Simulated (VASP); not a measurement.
# LiGdSe2 (R-3m) in VASP: further runs

LiGdSe2 is run at these levels: PBEsol; tasks: single point.

Everything below comes from runs of VASP 6.6.1. Logs are shortened: lines on timing, memory, paths and dates and some standing lists are left out, and cuts for length are marked.

## (1) The cell of the first run

The structure is trigonal, space group R-3m (No. 166). Conventional cell: a = 4.103 Å, b = 4.103 Å, c = 19.388 Å, α = 90.00°, β = 90.00°, γ = 120.00°. Li (site symmetry -3m) has 6 Se at 2.85 Å within 3.8 Å. Within 3.8 Å of Gd (site symmetry -3m) lie 6 Se at 2.89 Å. Se (site symmetry 3m) has 3 Li at 2.85 Å and 3 Gd at 2.89 Å within 3.8 Å.

## (2) Single point, PBEsol, collinear spin, ferromagnetic start

Contents of INCAR:

```
SYSTEM = LiGdSe2
PREC = Accurate ; ENCUT = 520
EDIFF = 1E-6 ; ISMEAR = -1
SIGMA = 0.05 ; LREAL = .FALSE.
LASPH = .TRUE. ; NELM = 150
ALGO = Normal ; ISIF = 2
LWAVE = .FALSE. ; LCHARG = .FALSE.
ISPIN = 2 ; MAGMOM = 0 8.4 0 0
LORBIT = 11 ; NUPDOWN = 8.4
LMAXMIX = 6 ; GGA = PS
NBANDS = 28
```

Contents of KPOINTS:

```
Automatic mesh
0
G
  6 6 6
  0 0 0
```

Contents of POSCAR:

```
LiGdSe2
1.0
    2.0517402650      1.1845727943      6.4627941363
   -2.0517402650      1.1845727943      6.4627941363
    0.0000000000     -2.3691455886      6.4627941363
Li Gd Se
1 1 2
Direct
    0.5000000000      0.5000000000      0.5000000000
    0.0000000000      0.0000000000      0.0000000000
    0.7516470200      0.7516470200      0.7516470200
    0.2483529800      0.2483529800      0.2483529800
```

Potentials or basis: VASP PAW PBE potentials, release 64 (Li_sv, Gd, Se).

Started as:

```bash
> cat potpaw_PBE.64/Li_sv/POTCAR potpaw_PBE.64/Gd/POTCAR potpaw_PBE.64/Se/POTCAR > POTCAR
> mpirun -np 1 vasp_std > vasp.out
```

OUTCAR:

```text
SYSTEM = LiGdSe2
   PREC = Accurate
   ENCUT = 520
   EDIFF = 1E-6
   ISMEAR = -1
   LREAL = .FALSE.
   LASPH = .TRUE.
   NELM = 150
   ISIF = 2
   ISPIN = 2
   LORBIT = 11
   NUPDOWN = 8.4
   GGA = PS

 ion  position               nearest neighbor table
   1  0.500  0.500  0.500-
   2  0.000  0.000  0.000-   3 2.89   4 2.89   3 2.89   3 2.89   4 2.89   4 2.89
   3  0.752  0.752  0.752-   2 2.89   2 2.89   2 2.89
   4  0.248  0.248  0.248-   2 2.89   2 2.89   2 2.89

  LATTYP: Found a trigonal (rhomboedric) cell.
 ALAT       =     6.8833537515
 COS(alpha) =     0.8223052570

  Lattice vectors:

 A1 = (   2.0517402650,   1.1845727943,   6.4627941363)
 A2 = (  -2.0517402650,   1.1845727943,   6.4627941363)
 A3 = (   0.0000000000,  -2.3691455886,   6.4627941363)

Analysis of symmetry for initial positions (statically):
=====================================================================
 Subroutine PRICEL returns:
 Original cell was already a primitive cell.

 Routine SETGRP: Setting up the symmetry group for a
 trigonal (rhombohedral) supercell.

 Subroutine GETGRP returns: Found 12 space group operations
 (whereof 12 operations were pure point group operations)
 out of a pool of 12 trial point group operations.

The static configuration has the point symmetry D_3d.

Analysis of symmetry for dynamics (positions and initial velocities):
=====================================================================
 Subroutine PRICEL returns:
 Original cell was already a primitive cell.

 Routine SETGRP: Setting up the symmetry group for a
 trigonal (rhombohedral) supercell.

 Subroutine GETGRP returns: Found 12 space group operations
 (whereof 12 operations were pure point group operations)
 out of a pool of 12 trial point group operations.

The dynamic configuration has the point symmetry D_3d.

Analysis of structural, dynamic, and magnetic symmetry:
=====================================================================
 Subroutine PRICEL returns:
 Original cell was already a primitive cell.

 Routine SETGRP: Setting up the symmetry group for a
 trigonal (rhombohedral) supercell.

[... 131 lines left out ...]
  Thomas-Fermi vector in A             =   2.290521
   LORBIT       =     11    0 simple, 1 ext, 2 COOP (PROOUT), +10 PAW based schemes
   GGA     = PS    functional components
   LHFCALC =     F    Hartree Fock is set to
   AEXX    =    0.0000 exact exchange contribution
   IVDW    =     0    specifies the selected vdW correction
   LEPSILON=     F    determine dielectric tensor
   LRPA    =     F    only Hartree local field effects (RPA)
 spin polarized calculation
  energy-cutoff  :      520.00
  volume of cell :       94.24
 maximum number of plane-waves:      2568
 NGX is ok and might be reduce to    54
   NGX = 25   NGY = 25   NGZ = 25

 number of electron      32.9999997 magnetization       8.4000000

 Free energy of the ion-electron system (eV)
  ---------------------------------------------------
  ext. energy  EPLUGINS =         0.00000000
  ---------------------------------------------------
  free energy    TOTEN  =       -26.57002319 eV

  energy without entropy =      -26.54162954  energy(sigma->0) =      -26.55582637

 E-fermi :   1.3293     XC(G=0):  -9.5062

 val. band max:        4.7120541162   @ k =   0.5000   0.3333   0.1667
 cond. band min:       1.3358815684   @ k =   0.5000   0.3333   0.3333
 fundamental gap:     -3.3761725478
 Fermi energy:         4.7154055043

 spin component 1

 k-point     1 :       0.0000    0.0000    0.0000
  band No.  band energies     occupation
      1     -42.8609      1.00000
      2     -41.8694      1.00000
      3     -19.3529      1.00000
      4     -19.2163      1.00000
      5     -19.2163      1.00000
      6     -10.4462      1.00000
[... 733 lines left out ...]
     27       8.7215      0.00000
     28       9.4671      0.00000

 [... further k-points ...]

 spin component 2

 k-point     1 :       0.0000    0.0000    0.0000
  band No.  band energies     occupation
      1     -42.8636      1.00000
      2     -38.6102      1.00000
      3     -16.9873      1.00000
      4     -16.8238      1.00000
      5     -16.8238      1.00000
      6     -10.1354      1.00000
[... 733 lines left out ...]
     27       9.3520      0.00000
     28      10.1586      0.00000

 [... further k-points ...]

------------------------ aborting loop because EDIFF is reached ----------------------------------------

  FORCE on cell =-STRESS in cart. coord.  units (eV):
  Direction    XX          YY          ZZ          XY          YZ          ZX
  --------------------------------------------------------------------------------------
  -------------------------------------------------------------------------------------
  Total       -1.3146834     -1.3146834     -0.4668343      0.0000000      0.0000000      0.0000000
  in kB      -22.3499241    -22.3499241     -7.9362921      0.0000000      0.0000000      0.0000000
  external PRESSURE =     -17.5453801 kB  Pullay stress =       0.0000000 kB

 VOLUME and BASIS-vectors are now :
 -----------------------------------------------------------------------------
  energy-cutoff  :      520.00
  volume of cell :       94.24
      direct lattice vectors                 reciprocal lattice vectors
     2.051740265  1.184572794  6.462794136     0.243695563  0.140697699  0.051577279
    -2.051740265  1.184572794  6.462794136    -0.243695563  0.140697699  0.051577279
     0.000000000 -2.369145589  6.462794136     0.000000000 -0.281395398  0.051577279

 POSITION                                       TOTAL-FORCE (eV/Angst)
 -----------------------------------------------------------------------------------
      0.00000      0.00000      9.69419        -0.000000     -0.000000      0.000000
      0.00000      0.00000      0.00000         0.000000      0.000000      0.000000
      0.00000      0.00000     14.57322         0.000000     -0.000000      0.370165
      0.00000      0.00000      4.81516         0.000000      0.000000     -0.370165
 -----------------------------------------------------------------------------------
    total drift:                               -0.000000     -0.000000      0.000000

  FREE ENERGIE OF THE ION-ELECTRON SYSTEM (eV)
  ---------------------------------------------------
  free  energy   TOTEN  =       -26.5700231911 eV

  energy  without entropy=      -26.5416295395  energy(sigma->0) =      -26.55582637

 total charge

# of ion       s       p       d       f       tot
--------------------------------------------------
    1        2.005   0.034   0.000   0.000   2.039
    2        2.025   5.586   0.611   6.965  15.187
    3        1.452   2.373   0.021   0.000   3.847
    4        1.452   2.373   0.021   0.000   3.847
--------------------------------------------------
tot          6.934  10.367   0.654   6.965  24.920

 magnetization (x)

# of ion       s       p       d       f       tot
--------------------------------------------------
    1       -0.000  -0.000   0.000   0.000  -0.001
    2       -0.000  -0.065   0.268   6.858   7.062
    3        0.004   0.188   0.012   0.000   0.204
    4        0.004   0.188   0.012   0.000   0.204
--------------------------------------------------
tot          0.007   0.311   0.293   6.858   7.469
```

It took 15 min on 1 thread of AMD EPYC 7R32 (Zen 2), shared host; peak memory 0.57 GiB.

What came out:

- Free energy: -26.5700 eV
- Largest force: 0.370 eV/Å
- Net moment: 8.40 μB per cell
- Site moments: Li -0.00; Gd +7.06; Se +0.20 μB
- Valence electrons inside the program's atomic spheres: Li 2.04; Gd 15.19; Se 3.85

Forces in eV/Å, atoms in the order of the input:
```
Li   0.000  0.000  0.000
Gd   0.000  0.000  0.000
Se   0.000  0.000  0.370
Se   0.000  0.000 -0.370
```

Caveat: the cutoff is under 1.25 times the usual one of these potentials, so pressure, stress and relaxed cells hold a basis-set (Pulay) error; the PAW data sets were made with another functional, which shifts forces and pressure a little; spin-orbit coupling is left out, which moves the levels of the heavy elements; the total moment is fixed, so each spin has its own Fermi level and the state may be an excited one; a cell with one magnetic atom can't hold antiferromagnetic order, which such compounds often take; semilocal functionals describe open f shells poorly, which spoils levels, moments and volumes.

## (3) Single point, PBEsol, collinear spin, ferromagnetic start

Contents of INCAR:

```
ALGO     = Normal         # electronic algorithm
EDIFF    = 1E-7           # SCF threshold, eV
ENCUT    = 520            # plane-wave cutoff, eV
GGA      = PS             # functional
ISIF     = 2              # what is computed and relaxed
ISMEAR   = -1             # smearing method
ISPIN    = 2              # spin polarisation
LASPH    = T              # aspherical terms in the spheres
LCHARG   = F              # write CHGCAR
LMAXMIX  = 6              # l up to which the mixer works
LORBIT   = 11             # projections on sites
LREAL    = F              # projectors in reciprocal space
LWAVE    = F              # write WAVECAR
MAGMOM   = 0 8.4 0 0      # initial moments
NBANDS   = 28             # bands
NELM     = 150            # most SCF steps
NUPDOWN  = 8.4            # fixed moment
PREC     = Accurate       # precision mode
SIGMA    = 0.05           # smearing width, eV
```

Contents of KPOINTS:

```
k-points
0
Gamma
  6 6 6
```

POSCAR is that of step 2.

Potentials or basis: VASP PAW PBE potentials, release 64 (Li_sv, Gd, Se).

Started as:

```bash
> cat potpaw_PBE.64/Li_sv/POTCAR potpaw_PBE.64/Gd/POTCAR potpaw_PBE.64/Se/POTCAR > POTCAR
> mpirun -np 1 vasp_std > vasp.out
```

OUTCAR:

```text
EDIFF = 1E-7
   ENCUT = 520
   GGA = PS
   ISIF = 2
   ISMEAR = -1
   ISPIN = 2
   LASPH = T
   LORBIT = 11
   LREAL = F
   NELM = 150
   NUPDOWN = 8.4
   PREC = Accurate

 ion  position               nearest neighbor table
   1  0.500  0.500  0.500-
   2  0.000  0.000  0.000-   3 2.89   4 2.89   3 2.89   3 2.89   4 2.89   4 2.89
   3  0.752  0.752  0.752-   2 2.89   2 2.89   2 2.89
   4  0.248  0.248  0.248-   2 2.89   2 2.89   2 2.89

  LATTYP: Found a trigonal (rhomboedric) cell.
 ALAT       =     6.8833537515
 COS(alpha) =     0.8223052570

  Lattice vectors:

 A1 = (   2.0517402650,   1.1845727943,   6.4627941363)
 A2 = (  -2.0517402650,   1.1845727943,   6.4627941363)
 A3 = (   0.0000000000,  -2.3691455886,   6.4627941363)

Analysis of symmetry for initial positions (statically):
=====================================================================
 Subroutine PRICEL returns:
 Original cell was already a primitive cell.

 Routine SETGRP: Setting up the symmetry group for a
 trigonal (rhombohedral) supercell.

 Subroutine GETGRP returns: Found 12 space group operations
 (whereof 12 operations were pure point group operations)
 out of a pool of 12 trial point group operations.

The static configuration has the point symmetry D_3d.

Analysis of symmetry for dynamics (positions and initial velocities):
=====================================================================
 Subroutine PRICEL returns:
 Original cell was already a primitive cell.

 Routine SETGRP: Setting up the symmetry group for a
 trigonal (rhombohedral) supercell.

 Subroutine GETGRP returns: Found 12 space group operations
 (whereof 12 operations were pure point group operations)
 out of a pool of 12 trial point group operations.

The dynamic configuration has the point symmetry D_3d.

Analysis of structural, dynamic, and magnetic symmetry:
[... 166 lines left out ...]
 cond. band min:       1.3359656016   @ k =   0.5000   0.3333   0.3333
 fundamental gap:     -3.3760381926
 Fermi energy:         4.7153463246

 spin component 1

 k-point     1 :       0.0000    0.0000    0.0000
  band No.  band energies     occupation
      1     -42.8612      1.00000
      2     -41.8698      1.00000
      3     -19.3532      1.00000
      4     -19.2166      1.00000
      5     -19.2166      1.00000
      6     -10.4461      1.00000
[... 733 lines left out ...]
     27       8.7215      0.00000
     28       9.4672      0.00000

 [... further k-points ...]

 spin component 2

 k-point     1 :       0.0000    0.0000    0.0000
  band No.  band energies     occupation
      1     -42.8639      1.00000
      2     -38.6106      1.00000
      3     -16.9876      1.00000
      4     -16.8242      1.00000
      5     -16.8242      1.00000
      6     -10.1352      1.00000
[... 733 lines left out ...]
     27       9.3519      0.00000
     28      10.1585      0.00000

 [... further k-points ...]

------------------------ aborting loop because EDIFF is reached ----------------------------------------

  FORCE on cell =-STRESS in cart. coord.  units (eV):
  Direction    XX          YY          ZZ          XY          YZ          ZX
  --------------------------------------------------------------------------------------
  -------------------------------------------------------------------------------------
  Total       -1.3117124     -1.3117124     -0.4629717      0.0000000      0.0000000      0.0000000
  in kB      -22.2994171    -22.2994171     -7.8706270      0.0000000      0.0000000      0.0000000
  external PRESSURE =     -17.4898204 kB  Pullay stress =       0.0000000 kB

 VOLUME and BASIS-vectors are now :
 -----------------------------------------------------------------------------
  energy-cutoff  :      520.00
  volume of cell :       94.24
      direct lattice vectors                 reciprocal lattice vectors
     2.051740265  1.184572794  6.462794136     0.243695563  0.140697699  0.051577279
    -2.051740265  1.184572794  6.462794136    -0.243695563  0.140697699  0.051577279
     0.000000000 -2.369145589  6.462794136     0.000000000 -0.281395398  0.051577279

 POSITION                                       TOTAL-FORCE (eV/Angst)
 -----------------------------------------------------------------------------------
      0.00000      0.00000      9.69419        -0.000000     -0.000000     -0.000000
      0.00000      0.00000      0.00000         0.000000     -0.000000     -0.000000
      0.00000      0.00000     14.57322         0.000000     -0.000000      0.369311
      0.00000      0.00000      4.81516         0.000000      0.000000     -0.369311
 -----------------------------------------------------------------------------------
    total drift:                               -0.000000     -0.000000      0.000000

  FREE ENERGIE OF THE ION-ELECTRON SYSTEM (eV)
  ---------------------------------------------------
  free  energy   TOTEN  =       -26.5700233823 eV

  energy  without entropy=      -26.5416294321  energy(sigma->0) =      -26.55582641

 total charge

# of ion       s       p       d       f       tot
--------------------------------------------------
    1        2.005   0.034   0.000   0.000   2.039
    2        2.025   5.586   0.612   6.965  15.187
    3        1.452   2.373   0.021   0.000   3.847
    4        1.452   2.373   0.021   0.000   3.847
--------------------------------------------------
tot          6.934  10.367   0.654   6.965  24.920

 magnetization (x)

# of ion       s       p       d       f       tot
--------------------------------------------------
    1       -0.000  -0.000   0.000   0.000  -0.001
    2       -0.000  -0.065   0.268   6.858   7.062
    3        0.004   0.188   0.012   0.000   0.204
    4        0.004   0.188   0.012   0.000   0.204
--------------------------------------------------
tot          0.007   0.311   0.293   6.858   7.469
```

stdout:

```text
POSCAR found type information on POSCAR LiGdSe
 POSCAR found :  3 types and       4 ions
 scaLAPACK will be used
 -----------------------------------------------------------------------------
|                                                                             |
|                                                                             |
|     You enforced a specific xc type in the INCAR file but a different       |
|     I HOPE YOU KNOW WHAT YOU ARE DOING!                                     |
|                                                                             |
 -----------------------------------------------------------------------------

 LDA part: xc-table for (Slater+PW92), standard interpolation
 POSCAR, INCAR and KPOINTS ok, starting setup
 FFT: planning ... GRIDC
 FFT: planning ... GRID_SOFT
 FFT: planning ... GRID
 WAVECAR not read
 entering main loop
```

Run time: 20 min. Hardware: 1 thread of AMD EPYC 7R32 (Zen 2), shared host; peak memory 0.54 GiB.

What came out:

| Item | Value |
| --- | --- |
| Free energy | -26.5700 eV |
| Largest force | 0.369 eV/Å |
| Net moment | 8.40 μB per cell |
| Site moments | Li -0.00; Gd +7.06; Se +0.20 μB |
| Valence electrons inside the program's atomic spheres | Li 2.04; Gd 15.19; Se 3.85 |

Forces in eV/Å, atoms in the order of the input:
```
Li   0.000  0.000  0.000
Gd   0.000  0.000  0.000
Se   0.000  0.000  0.369
Se   0.000  0.000 -0.369
```

Caveat: the cutoff is under 1.25 times the usual one of these potentials, so pressure, stress and relaxed cells hold a basis-set (Pulay) error; the PAW data sets were made with another functional, which shifts forces and pressure a little; spin-orbit coupling is left out, which moves the levels of the heavy elements; the total moment is fixed, so each spin has its own Fermi level and the state may be an excited one; a cell with one magnetic atom can't hold antiferromagnetic order, which such compounds often take; semilocal functionals describe open f shells poorly, which spoils levels, moments and volumes.

(Continued in part 2 of 2.)
